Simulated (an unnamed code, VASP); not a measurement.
# Cross-check of Al2O3 between VASP and the unnamed code, part 2 of 2

Wanted: the spread between two codes on one cell, functional and k mesh. The cell is taken from a series of runs on this material, whose earlier steps may have relaxed, scaled, displaced or heated it; both programs get it as it stands.

VASP 6.6.1 and the unnamed code.

So far: The structure; the unnamed code: relaxation of cell and atoms, PBEsol.

### Step 3. VASP: relaxation of cell and atoms, PBEsol

Level of this step: PBEsol; plane waves and PAW (Al, O) (VASP).

The same cell, functional and mesh now go to VASP, with its own data sets.

Lines of VASP's logs that name or quote its potential files are left out.

Input file INCAR:

```
SYSTEM = Al2O3
PREC = Accurate
ENCUT = 600
EDIFF = 1E-07
NELM = 120
ISMEAR = 0
SIGMA = 0.01
LREAL = .FALSE.
ALGO = Normal
GGA = PS
NBANDS = 34
LORBIT = 11
LWAVE = .FALSE.
LCHARG = .FALSE.
ISIF = 3
IBRION = 2
NSW = 80
EDIFFG = -0.005
LASPH = .TRUE.
GGA_COMPAT = .FALSE.
NELMIN = 4
EFERMI = MIDGAP
KPAR = 2
```

Input file POSCAR:

```
Al2O3
1.0
    1.3315660000     -4.4362980000      0.0000000000
    1.3315660000      4.4362980000      0.0000000000
    0.0000000000      0.0000000000      6.9297390000
Al O
4 6
Direct
    0.0000000000      0.0000000000      0.5000000722
    0.2473808117      0.7526191883      0.7499999639
    0.7526191883      0.2473808117      0.2500000361
    0.0000000000      0.0000000000      0.0000000000
    0.6357929517      0.3642070483      0.9233886009
    0.8951956113      0.1048043887      0.7499999639
    0.3642070483      0.6357929517      0.0766113991
    0.3642070483      0.6357929517      0.4233885288
    0.1048043887      0.8951956113      0.2500000361
    0.6357929517      0.3642070483      0.5766114712
```

Input file KPOINTS:

```
Automatic mesh
0
Gamma
8 8 4
0 0 0
```

Potentials, in the order of the species: Al and O (PBE family, release 64).

Started as:

```console
$ mpirun -np 2 vasp_std
```

Numbers of over 12 decimals in the logs are rounded to 6 here.

What it wrote:

```text
[banner, memory and clock lines left out]
running    2 mpi-ranks, on    1 nodes
 distrk:  each k-point on    1 cores,    2 groups
 distr:  one band on    1 cores,    1 groups

 POSCAR found type information on POSCAR AlO
 POSCAR found :  2 types and      10 ions
|                                                                             |
|               ----> ADVICE to this user running VASP <----                  |
|                                                                             |
|     You enforced a specific xc type in the INCAR file but a different       |
|     [... a line on the potential file left out ...]
|     I HOPE YOU KNOW WHAT YOU ARE DOING!                                     |
|                                                                             |

 LDA part: xc-table for (Slater+PW92), standard interpolation
 POSCAR, INCAR and KPOINTS ok, starting setup
 FFT: planning ... GRIDC
 FFT: planning ... GRID_SOFT
 FFT: planning ... GRID
 WAVECAR not read
 entering main loop
       N       E                     dE             d eps       ncg     rms          rms(c)
DAV:   1     0.245209780624E+03    0.24521E+03   -0.27258E+04  4292   0.150E+03
DAV:   2    -0.695360583527E+02   -0.31475E+03   -0.30136E+03  5526   0.306E+02
DAV:   3    -0.832098589165E+02   -0.13674E+02   -0.13615E+02  5462   0.645E+01
DAV:   4    -0.833183222996E+02   -0.10846E+00   -0.10840E+00  5256   0.660E+00
DAV:   5    -0.833196025551E+02   -0.12803E-02   -0.12801E-02  5370   0.710E-01    0.163E+01
DAV:   6    -0.761710397739E+02    0.71486E+01   -0.24934E+01  5142   0.267E+01    0.579E+00
DAV:   7    -0.760875233981E+02    0.83516E-01   -0.65778E-01  5174   0.423E+00    0.320E+00
DAV:   8    -0.760331667043E+02    0.54357E-01   -0.75635E-02  5186   0.210E+00    0.703E-01
DAV:   9    -0.760302541348E+02    0.29126E-02   -0.13392E-02  5318   0.648E-01    0.294E-01
DAV:  10    -0.760304145597E+02   -0.16042E-03   -0.65056E-04  5118   0.162E-01    0.741E-02
DAV:  11    -0.760303730574E+02    0.41502E-04   -0.24688E-04  5142   0.930E-02    0.354E-02
DAV:  12    -0.760303740480E+02   -0.99057E-06   -0.65182E-06  5270   0.169E-02    0.142E-02
DAV:  13    -0.760303736991E+02    0.34884E-06   -0.14458E-06  5270   0.834E-03    0.213E-03
DAV:  14    -0.760303735946E+02    0.10457E-06   -0.19942E-07  3554   0.362E-03    0.161E-03
DAV:  15    -0.760303735208E+02    0.73799E-07   -0.13126E-07  2662   0.221E-03
   1 F= -.76030374E+02 E0= -.76030374E+02  d E =-.760304E+02
[... from here on, the cycles between the ionic steps are left out ...]
   2 F= -.76030594E+02 E0= -.76030594E+02  d E =-.220829E-03
   3 F= -.76030592E+02 E0= -.76030592E+02  d E =-.218745E-03
   4 F= -.76030646E+02 E0= -.76030646E+02  d E =-.540342E-04
   5 F= -.76030655E+02 E0= -.76030655E+02  d E =-.625682E-04
   6 F= -.76030654E+02 E0= -.76030654E+02  d E =-.615125E-04
   7 F= -.76030657E+02 E0= -.76030657E+02  d E =-.651421E-04
   8 F= -.76030690E+02 E0= -.76030690E+02  d E =-.326847E-04
   9 F= -.76030697E+02 E0= -.76030697E+02  d E =-.397370E-04
 curvature:  -1.21 expect dE=-0.271E-04 dE for cont linesearch -0.346E-07
 trial: gam= 0.32113 g(F)=  0.135E-04 g(S)=  0.891E-05 ort = 0.192E-05 (trialstep = 0.822E+00)
 search vector abs. value=  0.369E-04
 bond charge predicted
       N       E                     dE             d eps       ncg     rms          rms(c)
DAV:   1    -0.760307200715E+02   -0.22880E-04   -0.96044E-04  4392   0.199E-01    0.268E-02
DAV:   2    -0.760307094466E+02    0.10625E-04   -0.44972E-05  5386   0.396E-02    0.999E-03
DAV:   3    -0.760307078410E+02    0.16056E-05   -0.42397E-06  5086   0.142E-02    0.386E-03
DAV:   4    -0.760307075234E+02    0.31758E-06   -0.58252E-07  5136   0.561E-03    0.185E-03
DAV:   5    -0.760307075012E+02    0.22203E-07   -0.19600E-07  3066   0.287E-03
  10 F= -.76030708E+02 E0= -.76030708E+02  d E =-.103560E-04
 trial-energy change:   -0.000010  1 .order   -0.000010   -0.000019   -0.000001
 step:   0.8855(harm=  0.8855)  dis= 0.00066  next Energy=   -76.030707 (dE=-0.102E-04)
 reached required accuracy - stopping structural energy minimisation
```

OUTCAR, selected parts (step 3):

```text
ion  position               nearest neighbor table
   1  0.000  0.000  0.500-  10 1.87  10 1.87   8 1.87   8 1.87   6 1.97   9 1.97   2 2.80   3 2.80
                             2 3.13   2 3.13   3 3.13   3 3.13
   2  0.247  0.753  0.750-   6 1.87   6 1.87  10 2.05  10 2.05   5 2.05   5 2.05   8 2.49   7 2.49
                             1 2.80   4 2.80   1 3.13   1 3.13   4 3.13   4 3.13
   3  0.753  0.247  0.250-   9 1.87   9 1.87   8 2.05   8 2.05   7 2.05   7 2.05  10 2.49   5 2.49
                             4 2.80   1 2.80   4 3.13   4 3.13   1 3.13   1 3.13
   4  0.000  0.000  0.000-   5 1.87   7 1.87   5 1.87   7 1.87   6 1.97   9 1.97   2 2.80   3 2.80
                             3 3.13   2 3.13   2 3.13   3 3.13
   5  0.636  0.364  0.923-   4 1.87   4 1.87   2 2.05   2 2.05   3 2.49
   6  0.895  0.105  0.750-   2 1.87   2 1.87   1 1.97   4 1.97
   7  0.364  0.636  0.077-   4 1.87   4 1.87   3 2.05   3 2.05   2 2.49
   8  0.364  0.636  0.423-   1 1.87   1 1.87   3 2.05   3 2.05   2 2.49
   9  0.105  0.895  0.250-   3 1.87   3 1.87   4 1.97   1 1.97
  10  0.636  0.364  0.577-   1 1.87   1 1.87   2 2.05   2 2.05   3 2.49

  LATTYP: Found a base centered orthorhombic cell.
 ALAT       =     2.6631320000
 B/A-ratio  =     3.3316395883
 C/A-ratio  =     2.6021012102

 Subroutine GETGRP returns: Found  8 space group operations
 (whereof  4 operations were pure point group operations)

The static configuration has the point symmetry C_2h.
 The point group associated with its full space group is D_2h.

 Found     63 irreducible k-points:

   k-points           NKPTS =     63   k-points in BZ     NKDIM =     63   number of bands    NBANDS=     34

   dimension x,y,z NGX =    40 NGY =   40 NGZ =   56
   dimension x,y,z NGXF=    80 NGYF=   80 NGZF=  112

   ENCUT  =  600.0 eV  44.10 Ry    6.64 a.u.   9.25  9.25 13.84*2*pi/ulx,y,z

   NELECT =      48.0000    total number of electrons

 k-points in reciprocal lattice and weights: Automatic mesh
   0.00000000  0.00000000  0.00000000       0.004
   0.12500000 -0.00000000  0.00000000       0.016
   0.25000000 -0.00000000  0.00000000       0.016
   0.37500000 -0.00000000  0.00000000       0.016
   0.50000000 -0.00000000  0.00000000       0.008
   0.12500000  0.12500000  0.00000000       0.008
   0.25000000  0.12500000  0.00000000       0.016
   0.37500000  0.12500000  0.00000000       0.016
   0.50000000  0.12500000  0.00000000       0.016
[...]
-0.37500000  0.37500000  0.50000000       0.008
   0.50000000  0.50000000  0.50000000       0.004

 average (electrostatic) potential at core
       1 -70.4702       2 -71.3057       3 -71.3057       4 -70.4702       5 -66.2910
       6 -66.3653       7 -66.2910       8 -66.2910       9 -66.3653      10 -66.2910

 E-fermi :   9.9517

 k-point     1 :       0.0000    0.0000    0.0000
  band No.  band energies     occupation
    ...
     20       6.1372      2.00000
     21       6.3118      2.00000
     22       6.6499      2.00000
     23       6.8887      2.00000
     24       7.7099      2.00000
     25      12.1934      0.00000
     26      14.2499      0.00000
     27      16.4027      0.00000
     28      16.4799      0.00000
     29      17.5506      0.00000
    ...

 k-point     2 :       0.1250   -0.0000    0.0000
  band No.  band energies     occupation
    ...
     20       5.7164      2.00000
     21       5.8102      2.00000
     22       6.6726      2.00000
     23       6.8889      2.00000
     24       7.6620      2.00000
     25      13.1068      0.00000
     26      14.8612      0.00000
     27      16.8906      0.00000
     28      16.9079      0.00000
     29      17.8443      0.00000
    ...

 k-point     3 :       0.2500   -0.0000    0.0000
  band No.  band energies     occupation
    ...
     20       5.7946      2.00000
     21       5.8734      2.00000
     22       6.5980      2.00000
     23       6.6848      2.00000
     24       7.3507      2.00000
     25      14.6323      0.00000
     26      15.3827      0.00000
     27      16.4263      0.00000
     28      17.3076      0.00000
     29      17.7521      0.00000
    ...

  Total       -0.0000192      0.0122422     -0.0027180      0.0000000      0.0000000      0.0000000
  in kB       -0.0003764      0.2399296     -0.0532680      0.0000000      0.0000000      0.0000000
  external PRESSURE =       0.0620951 kB  Pullay stress =       0.0000000 kB

  energy-cutoff  :      600.00
  volume of cell :       81.75
      direct lattice vectors                 reciprocal lattice vectors
     1.332074085 -4.435964858  0.000000000     0.375354498 -0.112715050 -0.000000000
     1.332074085  4.435964858 -0.000000000     0.375354498  0.112715050  0.000000000
     0.000000000 -0.000000000  6.917375025     0.000000000  0.000000000  0.144563508

 POSITION                                       TOTAL-FORCE (eV/Angst)
 -----------------------------------------------------------------------------------
      1.33207      4.43596      3.45869         0.000000      0.000000     -0.000000
      1.33207      2.23989      5.18803         0.000000     -0.001331     -0.000000
      1.33207     -2.23989      1.72934         0.000000      0.001331     -0.000000
      1.33207      4.43596     -0.00000         0.000000      0.000000     -0.000000
      1.33207     -1.20697      6.38830         0.000000      0.001175     -0.000420
      1.33207     -3.50954      5.18803         0.000000     -0.001808      0.000000
      1.33207      1.20697      0.52907         0.000000     -0.001175      0.000420
      1.33207      1.20697      2.92961         0.000000     -0.001175     -0.000420
      1.33207      3.50954      1.72934         0.000000      0.001808     -0.000000
      1.33207     -1.20697      3.98776         0.000000      0.001175      0.000420
 -----------------------------------------------------------------------------------
    total drift:                               -0.000000      0.000777      0.000034

  FREE ENERGIE OF THE ION-ELECTRON SYSTEM (eV)
  ---------------------------------------------------
  free  energy   TOTEN  =       -76.0307075012 eV

  energy  without entropy=      -76.0307075012  energy(sigma->0) =      -76.03070750

 reached required accuracy - stopping structural energy minimisation

 total charge
# of ion       s       p       d       tot
------------------------------------------
    1        0.313   0.414   0.000   0.726
    2        0.292   0.349   0.000   0.641
    3        0.292   0.349   0.000   0.641
    4        0.313   0.414   0.000   0.726
    5        1.543   3.599   0.000   5.142
    6        1.542   3.620   0.000   5.163
    7        1.543   3.599   0.000   5.142
    8        1.543   3.599   0.000   5.142
    9        1.542   3.620   0.000   5.163
   10        1.543   3.599   0.000   5.142
--------------------------------------------------
tot         10.467  23.162   0.000  33.629

[... 3 further parts left out ...]
```

The run keeps the 8 symmetry operations of its start, so it cannot find a distortion of lower symmetry.

### Step 4. Differences

Known differences besides the potentials themselves: fixed occupations in the unnamed code, narrow Gaussian smearing in VASP; the unnamed code makes its cores anew for this functional, VASP keeps those of its PBE data sets; the unnamed code adds a Pulay correction to the stress that steers its cell, VASP none. Total energies have different zeros and are not compared.

The two programs side by side:

| quantity | unnamed code | VASP | difference |
| --- | --- | --- | --- |
| volume (Å³) | 81.87 | 81.75 | +0.15 % |
| edge a after relaxation, in the typed setting (Å) | 4.632 | 4.632 | +0.00 % |
| edge c after relaxation, in the typed setting (Å) | 6.930 | 6.917 | +0.18 % |

### Step 5. Results

* difference in edge c after relaxation, in the typed setting (relaxation of cell and atoms, PBEsol): 0.18 %

What this shows: The difference in edge c after relaxation, in the typed setting is 0.18 % (relaxation of cell and atoms, PBEsol), within the 1.2 % picked in this series as the mark of a large difference, as far as the stopping tolerances let one tell. Such differences can come from data sets, numerical settings and the points named under the comparisons, not from the functional's error against experiment.

[Lines on the potential files, build, host, timing and source positions are cut from VASP's logs without a mark.]

[Logs are printed without paths, hosts, clocks, repeated set-up lines and the standing remarks that a program may print on its own settings, such as how far it seeks lower states.]

[Hosts, paths, dates, database ids (printed as entryN), source tags and the programs' standing remarks are cut or masked in the printed files.]

[VASP runs that did not converge can be left out without a line of their own.]
